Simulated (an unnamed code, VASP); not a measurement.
# SnS2: VASP beside the unnamed code

One calculation is typed for both programs; each brings its own data sets. How far apart do they land? The cell is taken from a series of runs on this material, whose earlier steps may have relaxed, scaled, displaced or heated it; both programs get it as it stands.

Main program and level: unnamed code; plane waves, with VASP 6.6.1 beside it; HSE06.

**1. Starting point**

The cell holds 3 atoms: 2 S and 1 Sn. Cell: a = 3.667 Å, b = 3.667 Å, c = 29.100 Å, α = 90.0°, β = 90.0°, γ = 120.0°. It derives from SnS2. Vacuum lies along c.

**2. The unnamed code: single point, HSE06**

The unnamed code runs on its PAW soft_1 files.

A single point takes one fixed geometry, so differences don't come from the geometry; what else differs is listed under the comparison.

Contents of input.yaml:

```yaml
crystal:
  lattice:
    - [3.6673868508, 0.0, 0.0]
    - [-1.8336934254, 3.1760501783, 0.0]
    - [0.0, 0.0, 29.1]
  atoms:
    - { symbol: S, position: [0.0, 0.0, 0.4490439203] }
    - { symbol: Sn, position: [0.3333333333, 0.6666666667, 0.5] }
    - { symbol: S, position: [0.6666666667, 0.3333333333, 0.5509560797] }
  periodic: [true, true, false]
kpoints:
  mp_grid: { grid: [6, 6, 1] }
  band_path:
    path:
      - [0.0, 0.0, 0.0]
      - [0.5, 0.0, 0.0]
      - [0.3333333333, 0.3333333333, 0.0]
      - [0.15, 0.0, 0.0]
    npoints: 1
hamiltonian:
  xc: hse06
  pseudopotentials: { kind: paw, paw: { folder: soft_1 } }
scf:
  occupations: { method: fixed }
  n_extra_bands: 5
output:
  eigenvalues: true
  write_density: true
  write_potential: true
  elf: true
  volumetric_format: npy
```

Started as:

```sh
> dft run input.yaml --threads 4 --pin off --max-ram 17510MiB --backend cpu --events-out ev --progress --plain --runs-dir out
```

Numbers of over 12 decimals in the logs are rounded to 6 here.

The program printed:

```text
scf.n_extra_bands = 5 over 13 filled bands (N_el = 26.0): the run solves 18 bands
Engine: dft, aarch64-unknown-linux-gnu
Pseudopotentials: kind: paw
Pseudopotential: S, paw, valence charge 6, recommended cutoff 420 eV (normal), soft_1/S.paw
Pseudopotential: Sn, paw, valence charge 14, recommended cutoff 420 eV (normal), soft_1/Sn.paw
Functional definition: HSE06
  parameter a = 0.25
  parameter omega = 0.11/bohr
  exchange = pbe_x - a*pbe_x_sr(omega) + a*exact_x_sr(omega)
  correlation = pbe_c
davidson cushion auto → on  (no smearing: the cushion is to keep the highest requested band from converging to the state above it; pin scf.eigensolver.cushion to override)
Crystal: 3 atoms, lattice volume = 338.951 Å³
Basis set: ecut = 420 eV, 6577 PW (Γ)
Bands: 18, of which v1, the nominal top of the filled ones, is band 13 counted from 1 (12 counted from 0)
Symmetry: 12 space group operations
Space group: P-3m1 (ITA 164), of the structure as read, at distance tolerance 7.0e-5 Å
k-points: 7 of 36
Non-local potential: S, projectors of the file, l = 0: 2, l = 1: 2, l = 2: 1
Non-local potential: Sn, projectors of the file, l = 0: 2, l = 1: 2, l = 2: 2, l = 3: 1
PAW form: soft (Blöchl's): semilocal exchange-correlation on the pseudo side does not see the compensation charge
PAW frozen core: S, regenerated for the run's functional, and the local potential with it (the file was generated under x = pbe(κ = 0.804, μ = 0.219515), c = pbe(β = 0.066725))
PAW frozen core: Sn, regenerated for the run's functional, and the local potential with it (the file was generated under x = pbe(κ = 0.804, μ = 0.219515), c = pbe(β = 0.066725))
PAW one-centre angular grid: S, 110 points (default); XC on 64 Gauss nodes
PAW one-centre angular grid: Sn, 590 points (default); XC on 64 Gauss nodes
Initial density: superposition of atomic densities (neutral atoms: chi_scale 0, normalization atom)
Initial wavefunctions: pseudopotential atomic-orbital guess
Functional: x = pbe(κ = 0.804, μ = 0.219515), c = pbe(β = 0.066725), warm-up for x = pbe(κ = 0.804, μ = 0.219515) + 0.25 (exact − pbe) at short range (hse, ω = 0.207870 Å⁻¹), c = pbe(β = 0.066725); HSE06 as pw.x's `hse` composes it (authors' and Libxc's form: `xc: wpbeh`)
iter 1 solved again at ethr=7.18e-3 eV; its pass at ethr=1.00e-1 eV (dr2=1.87e0 eV) is discarded
SCF iter   1: F=—  HF=-7830.040524 eV  |F-HF|=—  |Δ(HF+E_count)|=         —  Δρ=1.82e-2  dr2=1.80e0  ethr=7.18e-3  ⟨swp⟩=4.9  Hψ=750  notcnv=0
preconditioner: auto → none  [insulator: Δε(μ)=2.051 eV  Ē_g=16.034 eV  n_scr=16 (ndim 8)  ℏωp=10.3 eV  f_vac=0.760]
SCF iter   2: F=—  HF=-7829.637747 eV  |F-HF|=—  |Δ(HF+E_count)|=   4.03e-1  Δρ=8.85e-3  dr2=4.49e-1  ethr=6.93e-3  ⟨swp⟩=4.1  Hψ=371  notcnv=0  defer=1
SCF iter   3: F=—  HF=-7829.547916 eV  |F-HF|=—  |Δ(HF+E_count)|=   8.98e-2  Δρ=4.32e-3  dr2=6.14e-2  ethr=1.73e-3  ⟨swp⟩=4.1  Hψ=358  notcnv=0  defer=1
SCF iter   4: F=—  HF=-7829.541973 eV  |F-HF|=—  |Δ(HF+E_count)|=   5.94e-3  Δρ=1.89e-3  dr2=7.16e-3  ethr=2.36e-4  ⟨swp⟩=3.1  Hψ=322  notcnv=0  defer=1
iter 5 solved again at ethr=7.61e-7 eV; its pass at ethr=2.75e-5 eV (dr2=1.98e-4 eV) is discarded
SCF iter   5: F=-7829.542671 eV  HF=-7829.542726 eV  |F-HF|=5.49e-5  |Δ(HF+E_count)|=   7.53e-4  Δρ=2.37e-4  dr2=2.02e-4  ethr=7.61e-7  ⟨swp⟩=5.4  Hψ=777  notcnv=0  defer=2
SCF 1 stopped early in 5 iterations: F = -7829.542671 eV  dr2 = 2.02e-4
  greatest PAW one-centre occupation: 0.993 electrons in one spin orbital (limit 2), on the Sn atom at site 1 (counted from 0), in its partial waves of l = 2
Initial density: handed on by an earlier stage of this run
Initial wavefunctions: those handed on with the density
Functional: x = pbe(κ = 0.804, μ = 0.219515) + 0.25 (exact − pbe) at short range (hse, ω = 0.207870 Å⁻¹), c = pbe(β = 0.066725); HSE06 as pw.x's `hse` composes it (authors' and Libxc's form: `xc: wpbeh`)
Exchange kernel: α = 0.2500, screened, ω = 0.2079 Å⁻¹, Wigner–Seitz truncation, v(0) = 1046.4310 eV·Å³, q-mesh 6×6×1, nearest image of the exchange supercell L = 22.00 Å, pair-density grid 15×15×120, without the augmentation charges, whose exchange is taken in its separable form by FFT convolution over the k-point mesh (sized by the pseudopotential files, 24×24×200 at the most), smooth part of the exact exchange by density-matrix convolution
Frozen-core exchange: fock
SCF iter   1: F=—  HF=-7834.748424 eV  |F-HF|=—  |Δ(HF+E_count)|=         —  Δρ=2.41e-3  dr2=1.69e-2  ethr=7.77e-6  ⟨swp⟩=11.4  Hψ=712  notcnv=0
preconditioner: auto → none  [insulator: Δε(μ)=2.374 eV  Ē_g=11.687 eV  n_scr=16 (ndim 8)  ℏωp=8.1 eV  f_vac=0.766]
SCF iter   2: F=—  HF=-7834.743262 eV  |F-HF|=—  |Δ(HF+E_count)|=   5.16e-3  Δρ=4.86e-4  dr2=1.88e-3  ethr=7.77e-6  ⟨swp⟩=4.6  Hψ=441  notcnv=0
SCF iter   3: F=—  HF=-7834.751989 eV  |F-HF|=—  |Δ(HF+E_count)|=   8.73e-3  Δρ=4.49e-4  dr2=4.24e-4  ethr=2.88e-6  ⟨swp⟩=4.4  Hψ=499  notcnv=0
SCF iter   4: F=—  HF=-7834.751835 eV  |F-HF|=—  |Δ(HF+E_count)|=   1.53e-4  Δρ=3.61e-5  dr2=1.99e-5  ethr=1.48e-6  ⟨swp⟩=3.0  Hψ=315  notcnv=0
SCF iter   5: F=-7834.751995 eV  HF=-7834.751997 eV  |F-HF|=1.87e-6  |Δ(HF+E_count)|=   1.61e-4  Δρ=4.83e-5  dr2=4.46e-6  ethr=8.73e-9  ⟨swp⟩=6.9  Hψ=613  notcnv=0  defer=8
SCF 2 stopped early in 5 iterations: F = -7834.751995 eV  dr2 = 4.46e-6
  greatest PAW one-centre occupation: 0.994 electrons in one spin orbital (limit 2), on the Sn atom at site 1 (counted from 0), in its partial waves of l = 2
hybrid outer 1: dexx = +1.003e-2 eV, tail = 3.25e-5 eV
Exchange kernel: α = 0.2500, screened, ω = 0.2079 Å⁻¹, Wigner–Seitz truncation, v(0) = 1046.4310 eV·Å³, q-mesh 6×6×1, nearest image of the exchange supercell L = 22.00 Å, pair-density grid 15×15×120, without the augmentation charges, whose exchange is taken in its separable form by FFT convolution over the k-point mesh (sized by the pseudopotential files, 24×24×200 at the most), smooth part of the exact exchange by density-matrix convolution
Frozen-core exchange: fock
SCF iter   1: F=—  HF=-7834.751711 eV  |F-HF|=—  |Δ(HF+E_count)|=         —  Δρ=1.49e-5  dr2=8.45e-7  ethr=6.25e-7  ⟨swp⟩=3.6  Hψ=302  notcnv=0
preconditioner: auto → none  [insulator: Δε(μ)=2.396 eV  Ē_g=11.696 eV  n_scr=16 (ndim 8)  ℏωp=8.1 eV  f_vac=0.767]
SCF iter   2: F=—  HF=-7834.751712 eV  |F-HF|=—  |Δ(HF+E_count)|=   7.30e-7  Δρ=7.71e-6  dr2=2.50e-7  ethr=2.94e-9  ⟨swp⟩=5.4  Hψ=514  notcnv=0  defer=1
iter 3 solved again at ethr=6.25e-11 eV; its pass at ethr=8.86e-10 eV (dr2=1.63e-8 eV) is discarded
SCF iter   3: F=-7834.751712 eV  HF=-7834.751712 eV  |F-HF|=9.32e-10  |Δ(HF+E_count)|=   5.21e-8  Δρ=2.92e-6  dr2=1.82e-8  ethr=6.25e-11  ⟨swp⟩=4.0  Hψ=617  notcnv=0  defer=2
SCF 3 converged in 3 iterations: F = -7834.751712 eV  dr2 = 1.82e-8
hybrid outer 2: dexx = +5.311e-7 eV, tail = 5.57e-8 eV, Δε = 1.34e-3 eV (about 8.24e-5 eV left of the loop's levels)
the search or the solves at the SCF's close seem to have found levels that the self-consistency loop had missed (the run counts 1). By its estimate they hold under 1e-12 electrons; where the run keeps them, the occupations were computed again with them
NSCF: frozen V_eff on 4 k-points
WARN: The output density's exchange-correlation potential varies sharply where the density is thin. Do not read a vacuum level from v_tot or v_xc, or from such a field of the output density. On a cell that repeats whose density bears no net charge and no dipole along the vacuum's axis use v_es (v_loc + v_h of the components); under efield.dipole_correction with no amplitude use v_es + v_field, which holds any externa [...]
hybrid SCF converged: 2 outer / 8 inner (+5 warm-up), last move |dexx| = 5.31e-7 eV, tail = 5.57e-8 eV
Stability not checked: this state was not tested for a lower state beside it, because the functional holds exact exchange (a hybrid, or Hartree-Fock), whose exchange loop this test does not read (fock_operator; see scf.lower_state_search)
Free energy (F): -7834.751711 eV
Frozen-core exchange: fock
Harris-Foulkes:  -7834.751711 eV  (|F-HF|=9.32e-10)
Internal energy: -7834.751711 eV  (E = F + TS)
E sigma→0 (E₀):  -7834.751711 eV
Fermi energy:    -7.396228 eV
--- Per-component energies (eV) ---
  E_band       = -502.577217
  E_kinetic    = 377.049425
  E_local      = -32641.109297  (includes V_loc(G=0)·N_el)
  E_nonlocal   = 211.043186
  E_hartree    = 16091.198685
  E_xc         = -242.720406
  E_vxc        = -196.117440  (∫ρ·V_xc dr)
  E_exx        = -59.016161  (= α·E_x^exact, valence–valence)
  E_paw        = -5594.768532  (= ΣΔE_a)
  E_vpaw       = -317.804674  (= ΣTr[D̂ρ^β])
  E_aug_tail   = 0.000300  (compensation charges beyond the density's cutoff)
  E_ewald      = 14023.498908
  E_core_change = 0.072179  (= ΣΔE_core)
  E_smearing   = -0.000000  (= −TS)
  E_closure    = 0.000000  (closes the sum)
  Σ components = -7834.751711   (vs F -7834.751711, Δ=9.09e-13)
--- Band table (eV; the first three rows and the last of 7) ---
  k-point 0: bands = [... 9 lower, -7.9246, -7.9246, -7.4911, -7.4911, -4.0571, -2.6166, -0.8694, -0.8694, ... 1 higher]
  k-point 1: bands = [... 9 lower, -8.6251, -8.5447, -8.2429, -7.3962, -3.5077, -1.7256, -0.7179, -0.2366, ... 1 higher]
  k-point 2: bands = [... 9 lower, -9.6305, -9.4828, -8.0292, -7.5687, -4.4483, -1.4542, -0.1909, 0.3944, ... 1 higher]
  k-point 6: bands = [... 9 lower, -11.2764, -10.8164, -8.1406, -8.1406, -3.7985, -0.1800, -0.1800, 1.4254, ... 1 higher]
  the weakly bound empty levels are not read free of the cell's end (exact_exchange)
```

Elapsed: 50 s, on 4 threads of Arm Neoverse V1, shared host; peak memory 4.2 GiB.

**3. VASP: single point, HSE06**

The same cell, functional and mesh now go to VASP, with its own data sets.

Lines of VASP's logs that name or quote its potential files are left out.

The run reads the wave functions of an earlier VASP run, which isn't shown here.

Contents of INCAR:

```
SYSTEM = SnS2
PREC = Accurate
ENCUT = 400
EDIFF = 1E-06
NELM = 100
ISMEAR = 0
SIGMA = 0.01
LREAL = .FALSE.
ALGO = Normal
LHFCALC = .TRUE.
AEXX = 0.25
GGA = PE
HFSCREEN = 0.208
LASPH = .TRUE.
NBANDS = 19
PRECFOCK = Fast
LORBIT = 11
LWAVE = .FALSE.
LCHARG = .FALSE.
KPAR = 4
NCORE = 2
ISIF = 2
LDIPOL = .TRUE.
IDIPOL = 3
DIPOL = 0.5 0.5 0.5
LVHAR = .TRUE.
```

Contents of POSCAR:

```
SnS2
1.0
    3.6673868508      0.0000000000      0.0000000000
   -1.8336934254      3.1760501783      0.0000000000
    0.0000000000      0.0000000000     29.1000000000
S Sn
2 1
Direct
    0.0000000000      0.0000000000      0.4490439203
    0.6666666667      0.3333333333      0.5509560797
    0.3333333333      0.6666666667      0.5000000000
```

Contents of KPOINTS:

```
Automatic mesh
0
Gamma
6 6 1
0 0 0
```

PAW data sets: S and Sn_d (PBE family, release 64).

Started as:

```sh
> mpirun -np 8 vasp_std
```

The program printed:

```text
[banner, memory and clock lines left out]
running    8 mpi-ranks, on    1 nodes
 distrk:  each k-point on    2 cores,    4 groups
 distr:  one band on    2 cores,    1 groups

 POSCAR found type information on POSCAR S Sn
 POSCAR found :  2 types and       3 ions
 LDA part: xc-table for (Slater+PW92), standard interpolation
 found WAVECAR, reading the header
 POSCAR, INCAR and KPOINTS ok, starting setup
 FFT: planning ... GRIDC
 FFT: planning ... GRID_SOFT
 FFT: planning ... GRID
 reading WAVECAR
 the WAVECAR file was read successfully
 initial charge from wavefunction
 entering main loop
       N       E                     dE             d eps       ncg     rms          rms(c)
DAV:   1    -0.161922366310E+02   -0.16192E+02   -0.50716E-01   346   0.599E+00    0.154E+00
DAV:   2    -0.162012004755E+02   -0.89638E-02   -0.39463E-02   298   0.115E+00    0.102E+00
DAV:   3    -0.162002960072E+02    0.90447E-03   -0.31437E-03   398   0.391E-01    0.656E-01
DAV:   4    -0.162000339725E+02    0.26203E-03   -0.43599E-04   368   0.152E-01    0.380E-01
DAV:   5    -0.161999502229E+02    0.83750E-04   -0.75089E-05   326   0.745E-02    0.215E-01
DAV:   6    -0.161999234956E+02    0.26727E-04   -0.26518E-05   321   0.430E-02    0.118E-01
DAV:   7    -0.161999185312E+02    0.49644E-05   -0.93574E-06   384   0.227E-02    0.673E-02
DAV:   8    -0.161999198827E+02   -0.13515E-05   -0.21159E-06   315   0.114E-02    0.400E-02
DAV:   9    -0.161999225187E+02   -0.26360E-05   -0.94150E-07   307   0.790E-03    0.234E-02
DAV:  10    -0.161999254585E+02   -0.29399E-05   -0.41323E-07   296   0.514E-03    0.137E-02
DAV:  11    -0.161999280457E+02   -0.25872E-05   -0.22870E-07   301   0.374E-03    0.804E-03
DAV:  12    -0.161999303015E+02   -0.22558E-05   -0.13913E-07   296   0.286E-03    0.483E-03
DAV:  13    -0.161999321864E+02   -0.18849E-05   -0.90078E-08   285   0.212E-03    0.297E-03
DAV:  14    -0.161999337726E+02   -0.15862E-05   -0.61339E-08   280   0.163E-03    0.193E-03
DAV:  15    -0.161999350469E+02   -0.12743E-05   -0.42064E-08   280   0.124E-03    0.133E-03
DAV:  16    -0.161999361349E+02   -0.10881E-05   -0.31342E-08   272   0.968E-04    0.969E-04
DAV:  17    -0.161999369976E+02   -0.86267E-06   -0.22740E-08   258   0.751E-04
   1 F= -.16199937E+02 E0= -.16199937E+02  d E =-.282739E-11
```

OUTCAR, selected parts (step 3):

```text
ion  position               nearest neighbor table
   1  0.000  0.000  0.449-   3 2.58   3 2.58   3 2.58
   2  0.667  0.333  0.551-   3 2.58   3 2.58   3 2.58
   3  0.333  0.667  0.500-   1 2.58   2 2.58   2 2.58   1 2.58   1 2.58   2 2.58

  LATTYP: Found a hexagonal cell.
 ALAT       =     3.6673868508
 C/A-ratio  =     7.9348051307

 Subroutine GETGRP returns: Found 12 space group operations
 (whereof  6 operations were pure point group operations)

The static configuration has the point symmetry C_3v.
 The point group associated with its full space group is D_3d.

 Found      7 irreducible k-points:

   k-points           NKPTS =      7   k-points in BZ     NKDIM =     36   number of bands    NBANDS=     19

   dimension x,y,z NGX =    24 NGY =   24 NGZ =  192
   dimension x,y,z NGXF=    48 NGYF=   48 NGZF=  384

   ENCUT  =  400.0 eV  29.40 Ry    5.42 a.u.   5.98  5.98 47.45*2*pi/ulx,y,z

   NELECT =      26.0000    total number of electrons

 k-points in reciprocal lattice and weights: Automatic mesh
   0.00000000  0.00000000  0.00000000       0.028
   0.16666667  0.00000000  0.00000000       0.167
   0.33333333  0.00000000  0.00000000       0.167
   0.50000000  0.00000000  0.00000000       0.083
   0.16666667  0.16666667  0.00000000       0.167
   0.33333333  0.16666667  0.00000000       0.333
   0.33333333  0.33333333  0.00000000       0.056

  exchange ACFDT corr.  =         0.00000000  see jH, gK, PRB 81, 115126

 dipolmoment           0.000000      0.000000      0.000000 electrons x Angstroem

 average (electrostatic) potential at core
       1 -91.2535       2 -91.2535       3-104.9597

 E-fermi :  -5.0616

 k-point     1 :       0.0000    0.0000    0.0000
  band No.  band energies     occupation
    ...
      9      -6.1071      2.00000
     10      -5.6315      2.00000
     11      -5.6315      2.00000
     12      -5.2008      2.00000
     13      -5.2008      2.00000
     14      -1.7483      0.00000
     15      -0.3183      0.00000
     16       1.4262      0.00000
     17       1.4262      0.00000
     18       2.0557      0.00000
    ...

 k-point     2 :       0.1667    0.0000    0.0000
  band No.  band energies     occupation
    ...
      9      -7.3773      2.00000
     10      -6.3321      2.00000
     11      -6.2553      2.00000
     12      -5.9590      2.00000
     13      -5.1059      2.00000
     14      -1.2124      0.00000
     15       0.5749      0.00000
     16       1.5798      0.00000
     17       2.0587      0.00000
     18       2.3430      0.00000
    ...

 k-point     3 :       0.3333    0.0000    0.0000
  band No.  band energies     occupation
    ...
      9      -9.1424      2.00000
     10      -7.3464      2.00000
     11      -7.1889      2.00000
     12      -5.7471      2.00000
     13      -5.2790      2.00000
     14      -2.1618      0.00000
     15       0.8496      0.00000
     16       2.1023      0.00000
     17       2.6883      0.00000
     18       3.0855      0.00000
    ...

  Total       -0.7160974     -0.7160974     -1.2901347     -0.0000000      0.0000000      0.0000000
  in kB       -3.3848982     -3.3848982     -6.0982971     -0.0000000      0.0000000      0.0000000
  external PRESSURE =      -4.2893645 kB  Pullay stress =       0.0000000 kB

  energy-cutoff  :      400.00
  volume of cell :      338.95
      direct lattice vectors                 reciprocal lattice vectors
     3.667386851  0.000000000  0.000000000     0.272673716  0.157428243  0.000000000
    -1.833693425  3.176050178  0.000000000     0.000000000  0.314856486  0.000000000
     0.000000000  0.000000000 29.100000000     0.000000000  0.000000000  0.034364261

 POSITION                                       TOTAL-FORCE (eV/Angst)
 -----------------------------------------------------------------------------------
      0.00000      0.00000     13.06718         0.000000      0.000000      0.422398
      1.83369      1.05868     16.03282         0.000000      0.000000     -0.422398
     -0.00000      2.11737     14.55000        -0.000000      0.000000      0.000000
 -----------------------------------------------------------------------------------
    total drift:                                0.000003     -0.000000      0.000001

  FREE ENERGIE OF THE ION-ELECTRON SYSTEM (eV)
  ---------------------------------------------------
  free  energy   TOTEN  =       -16.1999369976 eV

  energy  without entropy=      -16.1999369976  energy(sigma->0) =      -16.19993700

 vacuum level on the upper side and lower side of the slab         2.260         2.260

 total charge
# of ion       s       p       d       tot
------------------------------------------
    1        1.357   2.347   0.000   3.704
    2        1.357   2.347   0.000   3.704
    3        0.997   1.036  10.151  12.184
--------------------------------------------------
tot          3.711   5.731  10.151  19.593

[... 3 further parts left out ...]
```

**4. Differences**

Known differences besides the potentials themselves: exact exchange at q = 0 is treated differently, which shows on coarse meshes; VASP keeps PBE cores, the unnamed code makes them for the functional; fixed occupations in the unnamed code, narrow Gaussian smearing in VASP; the unnamed code cuts the interaction across the vacuum, VASP repeats the sheet with a dipole correction (LDIPOL); the cutoff is 420 eV in the unnamed code and 400 eV in VASP; VASP takes a coarser grid for exact exchange (PRECFOCK = Fast). Total energies have different zeros and are not compared.

The two programs side by side:

```tsv
quantity	unnamed code	VASP	difference
gap on the k mesh (eV)	2.396	2.392	+0.004
```

A gap on the mesh is an upper bound, since the band edges may lie between its points. Where the cell holds vacuum, a pressure given here is an average over it and none of the material.

**5. Summary of results**

| Property | Result |
| --- | --- |
| difference in gap on the k mesh (single point, HSE06) | 0.0040 eV |

**Reading.** The difference in gap on the k mesh is 0.0040 eV (single point, HSE06), within the 0.08 eV picked in this series as the mark of a large difference. How closely two codes agree says nothing of how well the functional describes the real material.

[Lines on the potential files, build, host, timing and source positions are cut from VASP's logs without a mark.]

[Logs are printed without paths, hosts, clocks, repeated set-up lines and the standing remarks that a program may print on its own settings, such as how far it seeks lower states.]

[Hosts, paths, dates, database ids (printed as entryN), source tags and the programs' standing remarks are cut or masked in the printed files.]

[VASP runs that did not converge can be left out without a line of their own.]
